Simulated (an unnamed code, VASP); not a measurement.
**Cross-check of MnAs between VASP and the unnamed code**

Wanted: the spread between two codes on one cell, functional and k mesh.

Calculated with the unnamed code; plane waves, with VASP 6.6.1 beside it; single point at PBEsol.

### Step 1. The starting structure

The structure is hexagonal, space group P6_3/mmc (No. 194). The conventional cell has a = 3.719 Å, b = 3.719 Å, c = 5.705 Å, α = 90.00°, β = 90.00°, γ = 120.00°. As has 6 Mn at 2.58 Å nearest. Nearest to Mn lie 6 As at 2.58 Å and 2 Mn at 2.85 Å. Farther neighbours are not listed.

As a file:

```
As Mn
1.0
     3.71900    0.00000    0.00000
    -1.85950    3.22075    0.00000
     0.00000    0.00000    5.70540
As Mn
2 2
Direct
  0.33333 0.66667 0.25000
  0.66667 0.33333 0.75000
  0.00000 0.00000 0.50000
  0.00000 0.00000 0.00000
```

### Step 2. VASP: single point, PBEsol

With cell and atoms fixed, the geometry can't cause a difference; cores, projectors, grids and the points listed under the comparison can.

Lines of VASP's logs that name or quote its potential files are left out.

INCAR

```
SYSTEM = MnAs
PREC = Accurate
ENCUT = 400
EDIFF = 1E-05
NELM = 100
ISMEAR = 0
SIGMA = 0.05
LREAL = .FALSE.
ALGO = Normal
GGA = PS
NBANDS = 31
ISPIN = 2
MAGMOM = 0 0 4 4
LASPH = .TRUE.
LMAXMIX = 4
LORBIT = 11
LWAVE = .FALSE.
LCHARG = .FALSE.
KPAR = 8
```

POSCAR

```
MnAs
1.0
    3.7189997936      0.0000000000      0.0000000000
   -1.8594998968      3.2207482979      0.0000000000
    0.0000000000      0.0000000000      5.7054000000
As Mn
2 2
Direct
    0.3333333333      0.6666666667      0.2500000000
    0.6666666667      0.3333333333      0.7500000000
    0.0000000000      0.0000000000      0.5000000000
    0.0000000000      0.0000000000      0.0000000000
```

KPOINTS

```
Automatic mesh
0
Gamma
6 6 4
0 0 0
```

PAW data sets: As and Mn_pv (PBE family, release 64).

Launch:

```console
$ mpirun -np 8 vasp_std
```

Numbers of over 12 decimals in the logs are rounded to 6 here.

What it wrote:

```text
[banner, memory and clock lines left out]
running    8 mpi-ranks, on    1 nodes
 distrk:  each k-point on    1 cores,    8 groups
 distr:  one band on    1 cores,    1 groups

 POSCAR found type information on POSCAR AsMn
 POSCAR found :  2 types and       4 ions
|                                                                             |
|           W    W    AA    RRRRR   N    N  II  N    N   GGGG   !!!           |
|           W    W   A  A   R    R  NN   N  II  NN   N  G    G  !!!           |
|           W    W  A    A  R    R  N N  N  II  N N  N  G       !!!           |
|           W WW W  AAAAAA  RRRRR   N  N N  II  N  N N  G  GGG   !            |
|           WW  WW  A    A  R   R   N   NN  II  N   NN  G    G                |
|           W    W  A    A  R    R  N    N  II  N    N   GGGG   !!!           |
|                                                                             |
|     For optimal performance we recommend to set                             |
|       NCORE = 2 up to number-of-cores-per-socket                            |
|     NCORE specifies how many cores store one orbital (NPAR=cpu/NCORE).      |
|     This setting can greatly improve the performance of VASP for DFT.       |
|     The default, NCORE=1 might be grossly inefficient on modern             |
|     multi-core architectures or massively parallel machines. Do your        |
|     Unfortunately you need to use the default for GW and RPA                |
|     calculations (for HF NCORE is supported but not extensively tested      |
|     yet).                                                                   |
|                                                                             |

|                                                                             |
|               ----> ADVICE to this user running VASP <----                  |
|                                                                             |
|     You enforced a specific xc type in the INCAR file but a different       |
|     [... a line on the potential file left out ...]
|     I HOPE YOU KNOW WHAT YOU ARE DOING!                                     |
|                                                                             |

 LDA part: xc-table for (Slater+PW92), standard interpolation
 POSCAR, INCAR and KPOINTS ok, starting setup
 FFT: planning ... GRIDC
 FFT: planning ... GRID_SOFT
 FFT: planning ... GRID
 WAVECAR not read
 entering main loop
       N       E                     dE             d eps       ncg     rms          rms(c)
DAV:   1     0.305787615516E+03    0.30579E+03   -0.16857E+04  2804   0.105E+03
DAV:   2    -0.154765951641E+02   -0.32126E+03   -0.30442E+03  2667   0.328E+02
DAV:   3    -0.329069712915E+02   -0.17430E+02   -0.17062E+02  3109   0.849E+01
DAV:   4    -0.331713099286E+02   -0.26434E+00   -0.26399E+00  2800   0.105E+01
DAV:   5    -0.331746541919E+02   -0.33443E-02   -0.33442E-02  3060   0.126E+00    0.188E+01
DAV:   6    -0.340644987244E+02   -0.88984E+00   -0.25190E+01  2849   0.530E+01    0.225E+01
DAV:   7    -0.301757481464E+02    0.38888E+01   -0.12980E+01  2863   0.384E+01    0.600E+00
DAV:   8    -0.302303334951E+02   -0.54585E-01   -0.63654E-01  2793   0.487E+00    0.305E+00
DAV:   9    -0.302318878762E+02   -0.15544E-02   -0.11531E-01  2892   0.262E+00    0.157E+00
DAV:  10    -0.302310068425E+02    0.88103E-03   -0.18769E-02  2823   0.808E-01    0.917E-01
DAV:  11    -0.302351526449E+02   -0.41458E-02   -0.75484E-03  2846   0.744E-01    0.246E-01
DAV:  12    -0.302353964894E+02   -0.24384E-03   -0.10204E-03  2970   0.223E-01    0.539E-02
DAV:  13    -0.302353940903E+02    0.23991E-05   -0.85622E-05  2719   0.515E-02
   1 F= -.30235394E+02 E0= -.30234148E+02  d E =-.249146E-02  mag=     6.2692
```

OUTCAR, selected parts (step 2):

```text
ion  position               nearest neighbor table
   1  0.333  0.667  0.250-   3 2.58   4 2.58   3 2.58   4 2.58   3 2.58   4 2.58
   2  0.667  0.333  0.750-   3 2.58   4 2.58   3 2.58   4 2.58   3 2.58   4 2.58
   3  0.000  0.000  0.500-   1 2.58   2 2.58   1 2.58   2 2.58   2 2.58   1 2.58   4 2.85   4 2.85

  LATTYP: Found a hexagonal cell.
 ALAT       =     3.7189997936
 C/A-ratio  =     1.5341221610

 Subroutine GETGRP returns: Found 24 space group operations
 (whereof 12 operations were pure point group operations)

The static configuration has the point symmetry D_3d.
 The point group associated with its full space group is D_6h.

 Found     21 irreducible k-points:

   k-points           NKPTS =     21   k-points in BZ     NKDIM =     21   number of bands    NBANDS=     31

   dimension x,y,z NGX =    24 NGY =   24 NGZ =   40
   dimension x,y,z NGXF=    48 NGYF=   48 NGZF=   80

   ENCUT  =  400.0 eV  29.40 Ry    5.42 a.u.   6.06  6.06  9.30*2*pi/ulx,y,z

   NELECT =      36.0000    total number of electrons

 k-points in reciprocal lattice and weights: Automatic mesh
   0.00000000  0.00000000  0.00000000       0.007
   0.16666667 -0.00000000  0.00000000       0.042
   0.33333333  0.00000000  0.00000000       0.042
   0.50000000  0.00000000  0.00000000       0.021
   0.16666667  0.16666667  0.00000000       0.042
   0.33333333  0.16666667  0.00000000       0.083
   0.33333333  0.33333333  0.00000000       0.014
   0.00000000  0.00000000  0.25000000       0.014
   0.16666667 -0.00000000  0.25000000       0.083
[...]
0.33333333  0.16666667  0.50000000       0.083
   0.33333333  0.33333333  0.50000000       0.014

 average (electrostatic) potential at core
       1 -47.9572       2 -47.9572       3 -68.0933       4 -68.0933

 E-fermi :   6.6241

 spin component 1
 k-point     1 :       0.0000    0.0000    0.0000
  band No.  band energies     occupation
    ...
     15       3.9025      1.00000
     16       3.9025      1.00000
     17       4.7701      1.00000
     18       4.7701      1.00000
     19       6.1285      1.00000
     20       7.1488      0.00000
     21       7.1488      0.00000
     22       8.0682      0.00000
     23       9.4179      0.00000
     24       9.4179      0.00000
    ...

 k-point     2 :       0.1667   -0.0000    0.0000
  band No.  band energies     occupation
    ...
     17       4.6609      1.00000
     18       4.7594      1.00000
     19       5.6608      1.00000
     20       6.0558      1.00000
     21       6.6010      0.74341
     22       7.8574      0.00000
     23       8.4218      0.00000
     24       9.4084      0.00000
     25      11.5787      0.00000
     26      13.0288      0.00000
    ...

 k-point     3 :       0.3333    0.0000    0.0000
  band No.  band energies     occupation
    ...
     18       4.7381      1.00000
     19       4.7590      1.00000
     20       5.4569      1.00000
     21       5.6803      1.00000
     22       6.4451      1.00000
     23       8.1810      0.00000
     24       9.6007      0.00000
     25      11.2467      0.00000
     26      12.1858      0.00000
     27      12.2557      0.00000
    ...

 k-point     4 :       0.5000    0.0000    0.0000
  band No.  band energies     occupation
    ...
     18       4.5133      1.00000
     19       4.5215      1.00000
     20       4.7286      1.00000
     21       4.9905      1.00000
     22       6.0126      1.00000
     23       7.6314      0.00000
     24       9.7106      0.00000
     25      11.2545      0.00000
     26      11.3635      0.00000
     27      12.3991      0.00000
    ...

 k-point     5 :       0.1667    0.1667    0.0000
  band No.  band energies     occupation
    ...
     17       4.5724      1.00000
     18       4.7273      1.00000
     19       4.7809      1.00000
     20       5.5246      1.00000
     21       5.8902      1.00000
     22       7.9138      0.00000
     23       7.9946      0.00000
     24       8.4263      0.00000
     25      11.6413      0.00000
     26      13.1948      0.00000
    ...

 k-point     6 :       0.3333    0.1667    0.0000
  band No.  band energies     occupation
    ...
     17       4.5168      1.00000
     18       4.6314      1.00000
     19       4.7116      1.00000
     20       4.7410      1.00000
     21       5.3893      1.00000
     22       6.6579      0.16977
     23       7.5184      0.00000
     24       7.9800      0.00000
     25      10.3529      0.00000
     26      12.7369      0.00000
    ...

  Total       -3.7056836     -3.7056836     -4.8790768      0.0000000      0.0000000     -0.0000000
  in kB      -86.8780135    -86.8780135   -114.3876659      0.0000000      0.0000000     -0.0000000
  external PRESSURE =     -96.0478976 kB  Pullay stress =       0.0000000 kB

  energy-cutoff  :      400.00
  volume of cell :       68.34
      direct lattice vectors                 reciprocal lattice vectors
     3.718999794  0.000000000  0.000000000     0.268889501  0.155243426  0.000000000
    -1.859499897  3.220748298  0.000000000     0.000000000  0.310486852  0.000000000
     0.000000000  0.000000000  5.705400000     0.000000000  0.000000000  0.175272549

 POSITION                                       TOTAL-FORCE (eV/Angst)
 -----------------------------------------------------------------------------------
     -0.00000      2.14717      1.42635        -0.000000      0.000000      0.000000
      1.85950      1.07358      4.27905         0.000000      0.000000      0.000000
      0.00000      0.00000      2.85270        -0.000000      0.000000      0.000000
      0.00000      0.00000      0.00000         0.000000      0.000000      0.000000
 -----------------------------------------------------------------------------------
    total drift:                               -0.000000      0.000000     -0.000000

  FREE ENERGIE OF THE ION-ELECTRON SYSTEM (eV)
  ---------------------------------------------------
  free  energy   TOTEN  =       -30.2353940903 eV

  energy  without entropy=      -30.2329026299  energy(sigma->0) =      -30.23414836

 total charge
# of ion       s       p       d       tot
------------------------------------------
    1        1.230   1.497   0.048   2.775
    2        1.230   1.497   0.048   2.775
    3        0.281   6.239   5.053  11.573
    4        0.281   6.239   5.053  11.573
--------------------------------------------------
tot          3.022  15.472  10.202  28.696

 magnetization (x)
# of ion       s       p       d       tot
------------------------------------------
    1        0.010  -0.140   0.008  -0.122
    2        0.010  -0.140   0.008  -0.122
    3        0.035   0.023   3.130   3.189
    4        0.035   0.023   3.130   3.189
--------------------------------------------------
tot          0.091  -0.233   6.276   6.134

[... 6 further parts left out ...]
```

The run ends at a pressure of -9.60 GPa.

(Part 1 of 2 ends here.)

[Lines on the potential files, build, host, timing and source positions are cut from VASP's logs without a mark.]

[Logs are printed without paths, hosts, clocks, repeated set-up lines and the standing remarks that a program may print on its own settings, such as how far it seeks lower states.]

[Hosts, paths, dates, database ids (printed as entryN), source tags and the programs' standing remarks are cut or masked in the printed files.]
